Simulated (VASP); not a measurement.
# Na7Mg8Sb8 (a cell with a defect) in VASP: notebook, part 2 of 2

VASP 6.6.1. Earlier steps stand in the parts before.

## 3. Single point, PBE

INCAR reads:

```
SYSTEM = Na7Mg8Sb8
PREC     = Accurate       ! precision mode
ENCUT    = 520            ! plane-wave cutoff, eV
EDIFF    = 1E-7           ! SCF threshold, eV
ISMEAR   = -1             ! smearing method
SIGMA    = 0.1            ! smearing width, eV
LREAL    = Auto         
LASPH    = .TRUE.         ! aspherical terms in the spheres
NELM     = 100            ! most SCF steps
ALGO     = Fast           ! electronic algorithm
ISIF     = 2              ! what is computed and relaxed
LWAVE    = .FALSE.        ! write WAVECAR
LCHARG   = .FALSE.        ! write CHGCAR
GGA      = PE             ! functional
NBANDS   = 70             ! bands
```

KPOINTS reads:

```
Automatic mesh
0
G
  2 2 2
  0 0 0
```

POSCAR reads:

```
Na7Mg8Sb8
1.0
    9.2809300000      0.0000000000      0.0000000000
    0.0000000000      9.2809300000      0.0000000000
    0.0000000000      0.0000000000      7.6194180000
Mg Na Sb
8 7 8
Direct
   -0.0017478852     -0.0015267866      0.0006891602
    0.2527042010      0.2528489063      0.0006024082
    0.0038641602      0.4959802520      0.0189820272
    0.2544266577      0.7465528778      0.0189872770
    0.4957977272      0.0040687733     -0.0176523981
    0.7463500964      0.2546057346     -0.0176803530
    0.4975673774      0.4977144532      0.0005971585
    0.7519370365      0.7521628759      0.0006940163
    0.2488034066     -0.0065766039      0.6420672813
   -0.0066389898      0.2491753520      0.3590998683
    0.2461869662      0.5042420318      0.6451812986
   -0.1248585002      0.8752025928      0.5005749783
    0.5037525334      0.2467545817      0.3559941192
    0.7570861972      0.5016193420      0.6420777807
    0.5011975093      0.7570274746      0.3591339916
    0.2499438095      0.0042501129      0.2287907029
    0.0040626317      0.2501292435      0.7725193709
    0.2559766101      0.4944383806      0.2394823332
    0.0124812923      0.7379273413      0.7934917076
    0.7376987005      0.0127181220      0.2078696824
    0.4942901196      0.2561246556      0.7617734058
    0.7461671406      0.5004637466      0.2287900467
    0.5002828380      0.7463638881      0.7725281642
```

Potentials or basis: VASP PAW PBE potentials, release 64 (Mg, Na_pv, Sb).

The run is started by

```sh
cat potpaw_PBE.64/Mg/POTCAR potpaw_PBE.64/Na_pv/POTCAR potpaw_PBE.64/Sb/POTCAR > POTCAR
mpirun -np 1 vasp_std > vasp.out
```

OUTCAR:

```text
SYSTEM = Na7Mg8Sb8
   PREC = Accurate
   ENCUT = 520
   EDIFF = 1E-7
   ISMEAR = -1
   LREAL = Auto
   LASPH = .TRUE.
   NELM = 100
   ISIF = 2
   GGA = PE

 ion  position               nearest neighbor table
   1  0.998  0.998  0.001-  20 2.89  19 2.89  16 2.91  17 2.91   8 3.23   6 3.34   4 3.34   2 3.34

   2  0.253  0.253  0.001-  21 2.89  18 2.89  17 2.89  16 2.89   7 3.21   5 3.23   3 3.23   1 3.34

   3  0.004  0.496  0.019-  19 2.83  22 2.88  18 2.88  17 2.96   2 3.23   6 3.29   4 3.29   8 3.34
[... 11 lines left out ...]
   9  0.249  0.993  0.642-  16 3.15
  10  0.993  0.249  0.359-  17 3.15
  11  0.246  0.504  0.645-  18 3.09  19 3.27
[... 775 lines left out ...]
  in kB        7.3212287      7.3382009     12.9297529     -1.2783384     -4.6246702      4.6316549
  external PRESSURE =       9.1963941 kB  Pullay stress =       0.0000000 kB

 VOLUME and BASIS-vectors are now :
 -----------------------------------------------------------------------------
  energy-cutoff  :      520.00
  volume of cell :      656.30
      direct lattice vectors                 reciprocal lattice vectors
     9.280930000  0.000000000  0.000000000     0.107747823  0.000000000  0.000000000
     0.000000000  9.280930000  0.000000000     0.000000000  0.107747823  0.000000000
     0.000000000  0.000000000  7.619418000     0.000000000  0.000000000  0.131243620

 POSITION                                       TOTAL-FORCE (eV/Angst)
 -----------------------------------------------------------------------------------
      9.26471      9.26676      0.00525        -0.004583     -0.004347     -0.000097
      2.34533      2.34667      0.00459        -0.003051     -0.001879      0.000343
      0.03586      4.60316      0.14463        -0.004080      0.007997      0.030402
      2.36132      6.92871      0.14467        -0.006882      0.003806      0.029998
      4.60146      0.03776      7.48492         0.008209     -0.004917     -0.031389
      6.92682      2.36298      7.48470         0.004331     -0.006582     -0.030865
[... 15 lines left out ...]
      6.92513      4.64477      1.74325         0.026376     -0.005560      0.001712
      4.64309      6.92695      5.88621        -0.004332      0.027907     -0.001755
 -----------------------------------------------------------------------------------
    total drift:                               -0.006204     -0.004577     -0.000585

  FREE ENERGIE OF THE ION-ELECTRON SYSTEM (eV)
  ---------------------------------------------------
  free  energy   TOTEN  =       -64.7894514940 eV

  energy  without entropy=      -64.5946928349  energy(sigma->0) =      -64.69207216
```

It took 8.9 min on 1 thread of Intel Xeon Platinum 8488C (Sapphire Rapids), shared host; peak memory 0.77 GiB.

Results:

* Free energy: -64.7895 eV
* Pressure: 0.9 GPa
* Largest force: 0.033 eV/Å
* Band gap on the k mesh: none (metal or under the smearing width)

Forces in eV/Å, atoms in the order of the input:
```
Mg  -0.005 -0.004  0.000
Mg  -0.003 -0.002  0.000
Mg  -0.004  0.008  0.030
Mg  -0.007  0.004  0.030
Mg   0.008 -0.005 -0.031
Mg   0.004 -0.007 -0.031
Mg   0.003  0.005  0.000
Mg   0.006  0.005  0.000
Na   0.031  0.000  0.007
Na  -0.001  0.029 -0.005
Na   0.002 -0.002  0.004
Na   0.000  0.001 -0.001
Na   0.001 -0.001 -0.003
Na   0.000 -0.030  0.006
Na  -0.028  0.001 -0.005
Sb   0.006 -0.020 -0.005
Sb  -0.018  0.007  0.002
Sb  -0.003 -0.004 -0.001
Sb  -0.001 -0.008 -0.020
Sb  -0.008  0.000  0.026
Sb  -0.006  0.001 -0.003
Sb   0.026 -0.006  0.002
Sb  -0.004  0.028 -0.002
```

Caveat: the k mesh is coarse (spacing up to 0.41 Å⁻¹), so the values aren't converged. Spin-orbit coupling is left out, which matters for the levels of Sb.
